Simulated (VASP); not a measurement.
# CdBr2 (P6_3mc) in VASP: a series of runs

CdBr2 is run at these levels: PBEsol; tasks: single point.

Program: VASP 6.6.1. These are calculated values, not measurements. Logs are shortened: lines on timing, memory, paths and dates and some standing lists are left out, and cuts for length are marked.

## (1) The cell of the first run

The structure is hexagonal, space group P6_3mc (No. 186). Conventional cell: a = 3.968 Å, b = 3.968 Å, c = 13.099 Å, α = 90.00°, β = 90.00°, γ = 120.00°. Cd (site symmetry 3m) has 6 Br at 2.77 Å within 3.6 Å. Br (site symmetry 3m) has 3 Cd at 2.77 Å within 3.6 Å. Within 3.6 Å of Br (site symmetry 3m) lie 3 Cd at 2.77 Å.

## (2) Single point, PBEsol

Contents of INCAR:

```
ALGO = Normal
EDIFF = 1E-7
ENCUT = 520
GGA = PS
ISIF = 2
ISMEAR = 0
LASPH = True
LCHARG = False
LREAL = False
LWAVE = False
NBANDS = 35
NELM = 60
PREC = Accurate
SIGMA = 0.02
```

Contents of KPOINTS:

```
k-points
0
Gamma
  6 6 2
```

Contents of POSCAR:

```
CdBr2
1.0
    3.9681774281      0.0000000000      0.0000000000
   -1.9840887141      3.4365424595      0.0000000000
    0.0000000000      0.0000000000     13.0990469325
Cd Br
2 4
Direct
    0.3333333333      0.6666666667      0.3749922314
    0.6666666667      0.3333333333      0.8749922314
    0.3333333333      0.6666666667     -0.0063253650
    0.6666666667      0.3333333333      0.4936746350
    0.0000000000      0.0000000000      0.2563331336
    0.0000000000      0.0000000000      0.7563331336
```

Potentials or basis: VASP PAW PBE potentials, release 64 (Cd, Br).

The run is started by

```sh
$ cat potpaw_PBE.64/Cd/POTCAR potpaw_PBE.64/Br/POTCAR > POTCAR
$ mpirun -np 1 vasp_std > vasp.out
```

OUTCAR:

```text
EDIFF = 1E-7
   ENCUT = 520
   GGA = PS
   ISIF = 2
   ISMEAR = 0
   LASPH = True
   LREAL = False
   NELM = 60
   PREC = Accurate

 ion  position               nearest neighbor table
   1  0.333  0.667  0.375-   5 2.77   5 2.77   5 2.77   4 2.77   4 2.77   4 2.77
   2  0.667  0.333  0.875-   6 2.77   6 2.77   6 2.77   3 2.77   3 2.77   3 2.77
   3  0.333  0.667  0.994-   2 2.77   2 2.77   2 2.77
   4  0.667  0.333  0.494-   1 2.77   1 2.77   1 2.77
   5  0.000  0.000  0.256-   1 2.77   1 2.77   1 2.77
   6  0.000  0.000  0.756-   2 2.77   2 2.77   2 2.77

  LATTYP: Found a hexagonal cell.
 ALAT       =     3.9681774281
 C/A-ratio  =     3.3010234975

  Lattice vectors:

 A1 = (   3.9681774281,   0.0000000000,   0.0000000000)
 A2 = (  -1.9840887141,   3.4365424595,   0.0000000000)
 A3 = (   0.0000000000,   0.0000000000,  13.0990469325)

Analysis of symmetry for initial positions (statically):
=====================================================================
 Subroutine PRICEL returns:
 Original cell was already a primitive cell.

 Routine SETGRP: Setting up the symmetry group for a
 hexagonal supercell.

 Subroutine GETGRP returns: Found 12 space group operations
 (whereof  6 operations were pure point group operations)
 out of a pool of 24 trial point group operations.

The static configuration has the point symmetry C_3v.
 The point group associated with its full space group is C_6v.

Analysis of symmetry for dynamics (positions and initial velocities):
=====================================================================
 Subroutine PRICEL returns:
 Original cell was already a primitive cell.

 Routine SETGRP: Setting up the symmetry group for a
 hexagonal supercell.

 Subroutine GETGRP returns: Found 12 space group operations
 (whereof  6 operations were pure point group operations)
 out of a pool of 24 trial point group operations.

The dynamic configuration has the point symmetry C_3v.
 The point group associated with its full space group is C_6v.

 Subroutine INISYM returns: Found 12 space group operations
 (whereof  6 operations are pure point group operations),
 and found     1 'primitive' translations

----------------------------------------------------------------------------------------

[... 88 lines left out ...]
   NELM   =     60;   NELMIN=  2; NELMDL= -5     # of ELM steps
   EDIFF  = 0.1E-06   stopping-criterion for ELM
   LREAL  =      F    real-space projection
   EDIFFG = 0.1E-05   stopping-criterion for IOM
   NSW    =      0    number of steps for IOM
   IBRION =     -1    ionic relax: 0-MD 1-quasi-New 2-CG
   NFREE  =      0    steps in history (QN), initial steepest desc. (CG)
   ISIF   =      2    stress and relaxation
   ISYM   =      2    0-nonsym 1-usesym 2-fastsym
   POTIM  = 0.5000    time-step for ionic-motion
   TEBEG  =    0.0;   TEEND  =   0.0 temperature during run
   PSTRESS=    0.0 pullay stress
   NELECT =      52.0000    total number of electrons
   NUPDOWN=      -1.0000    fix difference up-down
   EMIN   =  10.00;   EMAX   =-10.00  energy-range for DOS
   EFERMI =   0.00;   METHOD = LEGACY
   ISMEAR =     0;   SIGMA  =   0.02  broadening in eV -4-tet -1-fermi 0-gaus
   EFERMI_NEDOS =   21; number of points for ismear=-14 and -15
   IALGO  =     38    algorithm
   IMIX   =      4    mixing-type and parameters
     AMIX     =   0.40;   BMIX     =  1.00
     AMIX_MAG =   1.60;   BMIX_MAG =  1.00
  volume/ion in A,a.u.               =      29.77       200.91
  Fermi-wavevector in a.u.,A,eV,Ry     =   1.084988  2.050331 16.016777  1.177200
  Thomas-Fermi vector in A             =   2.221092
   LORBIT       =      0    0 simple, 1 ext, 2 COOP (PROOUT), +10 PAW based schemes
   GGA     = PS    functional components
   LHFCALC =     F    Hartree Fock is set to
   AEXX    =    0.0000 exact exchange contribution
   IVDW    =     0    specifies the selected vdW correction
   LEPSILON=     F    determine dielectric tensor
   LRPA    =     F    only Hartree local field effects (RPA)
 non-spin polarized calculation
 Gauss-broadening in eV      SIGMA  =   0.02
  energy-cutoff  :      520.00
  volume of cell :      178.63
 maximum number of plane-waves:      4855
 NGX is ok and might be reduce to    30
   NGX = 15   NGY = 15   NGZ = 49

 number of electron      52.0000002 magnetization

 Free energy of the ion-electron system (eV)
  ---------------------------------------------------
  ext. energy  EPLUGINS =         0.00000000
  ---------------------------------------------------
  free energy    TOTEN  =       -14.90059794 eV

  energy without entropy =      -14.90059794  energy(sigma->0) =      -14.90059794

 E-fermi :  -0.3740     XC(G=0):  -8.7044

 val. band max:       -0.5199184023   @ k =   0.0000   0.0000   0.0000
 cond. band min:       2.3276526076   @ k =   0.0000   0.0000   0.0000
 fundamental gap:      2.8475710099
 Fermi energy:        -0.3739692151

 k-point     1 :       0.0000    0.0000    0.0000
  band No.  band energies     occupation
      1     -14.3501      2.00000
      2     -14.2623      2.00000
      3     -13.8881      2.00000
      4     -13.7808      2.00000
      5      -7.4585      2.00000
      6      -7.4585      2.00000
[... 521 lines left out ...]
     34       8.4538      0.00000
     35       8.7767      0.00000

------------------------ aborting loop because EDIFF is reached ----------------------------------------

  FORCE on cell =-STRESS in cart. coord.  units (eV):
  Direction    XX          YY          ZZ          XY          YZ          ZX
  --------------------------------------------------------------------------------------
  -------------------------------------------------------------------------------------
  Total        0.3062314      0.3062314      0.2483755     -0.0000000      0.0000000     -0.0000000
  in kB        2.7466785      2.7466785      2.2277519     -0.0000000      0.0000000     -0.0000000
  external PRESSURE =       2.5737029 kB  Pullay stress =       0.0000000 kB

 VOLUME and BASIS-vectors are now :
 -----------------------------------------------------------------------------
  energy-cutoff  :      520.00
  volume of cell :      178.63
      direct lattice vectors                 reciprocal lattice vectors
     3.968177428  0.000000000  0.000000000     0.252004861  0.145495074  0.000000000
    -1.984088714  3.436542460  0.000000000     0.000000000  0.290990148  0.000000000
     0.000000000  0.000000000 13.099046933     0.000000000  0.000000000  0.076341432

 POSITION                                       TOTAL-FORCE (eV/Angst)
 -----------------------------------------------------------------------------------
     -0.00000      2.29103      4.91204        -0.000000     -0.000000      0.000197
      1.98409      1.14551     11.46156        -0.000000      0.000000      0.000197
     -0.00000      2.29103     13.01619        -0.000000      0.000000      0.039452
      1.98409      1.14551      6.46667         0.000000     -0.000000      0.039452
      0.00000      0.00000      3.35772         0.000000     -0.000000     -0.039649
      0.00000      0.00000      9.90724        -0.000000     -0.000000     -0.039649
 -----------------------------------------------------------------------------------
    total drift:                                0.000000      0.000000     -0.000376

  FREE ENERGIE OF THE ION-ELECTRON SYSTEM (eV)
  ---------------------------------------------------
  free  energy   TOTEN  =       -14.9005979357 eV

  energy  without entropy=      -14.9005979357  energy(sigma->0) =      -14.90059794
```

Wall time 80 s (1 thread of Intel Xeon Platinum 8375C at 2.90GHz (Ice Lake), shared host); peak memory 0.31 GiB.

What came out:

```
Free energy            : -14.9006 eV
Pressure               : 0.3 GPa
Largest force          : 0.040 eV/Å
Band gap on the k mesh : 2.85 eV, direct
```

Forces on the atoms (eV/Å):
```
Cd   0.000  0.000  0.000
Cd   0.000  0.000  0.000
Br   0.000  0.000  0.039
Br   0.000  0.000  0.039
Br   0.000  0.000 -0.040
Br   0.000  0.000 -0.040
```

Caveat: the PAW data sets were made with another functional, which shifts forces and pressure a little; this functional lacks dispersion, which binds the layers, so the pressure and a relaxed spacing across them are unreliable.

## (3) Single point, PBEsol

Contents of INCAR:

```
SYSTEM = CdBr2
ALGO = Normal
EDIFF = 1E-6
ENCUT = 520
GGA = PS
ISIF = 2
ISMEAR = 0
LASPH = .True.
LCHARG = .True.
LELF = .True.
LREAL = .False.
LVHAR = .True.
LWAVE = .False.
NBANDS = 35
NELM = 100
PREC = Accurate
SIGMA = 0.02
```

Contents of KPOINTS:

```
k-points
0
Gamma
  6 6 2
  0 0 0
```

POSCAR is that of step 2.

Potentials or basis: VASP PAW PBE potentials, release 64 (Cd, Br).

The run is started by

```sh
$ cat potpaw_PBE.64/Cd/POTCAR potpaw_PBE.64/Br/POTCAR > POTCAR
$ mpirun -np 1 vasp_std > vasp.out
```

OUTCAR:

```text
SYSTEM = CdBr2
   EDIFF = 1E-6
   ENCUT = 520
   GGA = PS
   ISIF = 2
   ISMEAR = 0
   LASPH = .True.
   LREAL = .False.
   NELM = 100
   PREC = Accurate

 ion  position               nearest neighbor table
   1  0.333  0.667  0.375-   5 2.77   5 2.77   5 2.77   4 2.77   4 2.77   4 2.77
   2  0.667  0.333  0.875-   6 2.77   6 2.77   6 2.77   3 2.77   3 2.77   3 2.77
   3  0.333  0.667  0.994-   2 2.77   2 2.77   2 2.77
   4  0.667  0.333  0.494-   1 2.77   1 2.77   1 2.77
   5  0.000  0.000  0.256-   1 2.77   1 2.77   1 2.77
   6  0.000  0.000  0.756-   2 2.77   2 2.77   2 2.77

  LATTYP: Found a hexagonal cell.
 ALAT       =     3.9681774281
 C/A-ratio  =     3.3010234975

  Lattice vectors:

 A1 = (   3.9681774281,   0.0000000000,   0.0000000000)
 A2 = (  -1.9840887141,   3.4365424595,   0.0000000000)
 A3 = (   0.0000000000,   0.0000000000,  13.0990469325)

Analysis of symmetry for initial positions (statically):
[... 172 lines left out ...]

 E-fermi :  -0.3735     XC(G=0):  -8.7042

 val. band max:       -0.5197329856   @ k =   0.0000   0.0000   0.0000
 cond. band min:       2.3277603430   @ k =   0.0000   0.0000   0.0000
 fundamental gap:      2.8474933286
 Fermi energy:        -0.3734765953

 k-point     1 :       0.0000    0.0000    0.0000
  band No.  band energies     occupation
      1     -14.3498      2.00000
      2     -14.2620      2.00000
      3     -13.8879      2.00000
      4     -13.7805      2.00000
      5      -7.4590      2.00000
      6      -7.4590      2.00000
[... 521 lines left out ...]
     34       8.4541      0.00000
     35       8.7770      0.00000

------------------------ aborting loop because EDIFF is reached ----------------------------------------

  FORCE on cell =-STRESS in cart. coord.  units (eV):
  Direction    XX          YY          ZZ          XY          YZ          ZX
  --------------------------------------------------------------------------------------
  -------------------------------------------------------------------------------------
  Total        0.3166433      0.3166433      0.2580937     -0.0000000      0.0000000      0.0000000
  in kB        2.8400653      2.8400653      2.3149177     -0.0000000      0.0000000      0.0000000
  external PRESSURE =       2.6650161 kB  Pullay stress =       0.0000000 kB

 VOLUME and BASIS-vectors are now :
 -----------------------------------------------------------------------------
  energy-cutoff  :      520.00
  volume of cell :      178.63
      direct lattice vectors                 reciprocal lattice vectors
     3.968177428  0.000000000  0.000000000     0.252004861  0.145495074  0.000000000
    -1.984088714  3.436542460  0.000000000     0.000000000  0.290990148  0.000000000
     0.000000000  0.000000000 13.099046933     0.000000000  0.000000000  0.076341432

 POSITION                                       TOTAL-FORCE (eV/Angst)
 -----------------------------------------------------------------------------------
     -0.00000      2.29103      4.91204         0.000000     -0.000000      0.000191
      1.98409      1.14551     11.46156        -0.000000      0.000000      0.000191
     -0.00000      2.29103     13.01619         0.000000     -0.000000      0.039515
      1.98409      1.14551      6.46667        -0.000000      0.000000      0.039515
      0.00000      0.00000      3.35772        -0.000000      0.000000     -0.039705
      0.00000      0.00000      9.90724         0.000000     -0.000000     -0.039705
 -----------------------------------------------------------------------------------
    total drift:                                0.000000      0.000000     -0.000368

  FREE ENERGIE OF THE ION-ELECTRON SYSTEM (eV)
  ---------------------------------------------------
  free  energy   TOTEN  =       -14.9005976813 eV

  energy  without entropy=      -14.9005976813  energy(sigma->0) =      -14.90059768
```

stdout:

```text
POSCAR found type information on POSCAR CdBr
 POSCAR found :  2 types and       6 ions
 scaLAPACK will be used
 -----------------------------------------------------------------------------
|                                                                             |
|                                                                             |
|     You enforced a specific xc type in the INCAR file but a different       |
|     I HOPE YOU KNOW WHAT YOU ARE DOING!                                     |
|                                                                             |
 -----------------------------------------------------------------------------

 LDA part: xc-table for (Slater+PW92), standard interpolation
 POSCAR, INCAR and KPOINTS ok, starting setup
 FFT: planning ... GRIDC
 FFT: planning ... GRID_SOFT
 FFT: planning ... GRID
 WAVECAR not read
 entering main loop
```

Run time: 73 s. Hardware: 1 thread of Intel Xeon Platinum 8375C at 2.90GHz (Ice Lake), shared host; peak memory 0.31 GiB.

Results:

```
Free energy            : -14.9006 eV
Pressure               : 0.3 GPa
Largest force          : 0.040 eV/Å
Band gap on the k mesh : 2.85 eV, direct
```

Forces in eV/Å, atoms in the order of the input:
```
Cd   0.000  0.000  0.000
Cd   0.000  0.000  0.000
Br   0.000  0.000  0.040
Br   0.000  0.000  0.040
Br   0.000  0.000 -0.040
Br   0.000  0.000 -0.040
```

Caveat: the PAW data sets were made with another functional, which shifts forces and pressure a little; this functional lacks dispersion, which binds the layers, so the pressure and a relaxed spacing across them are unreliable.
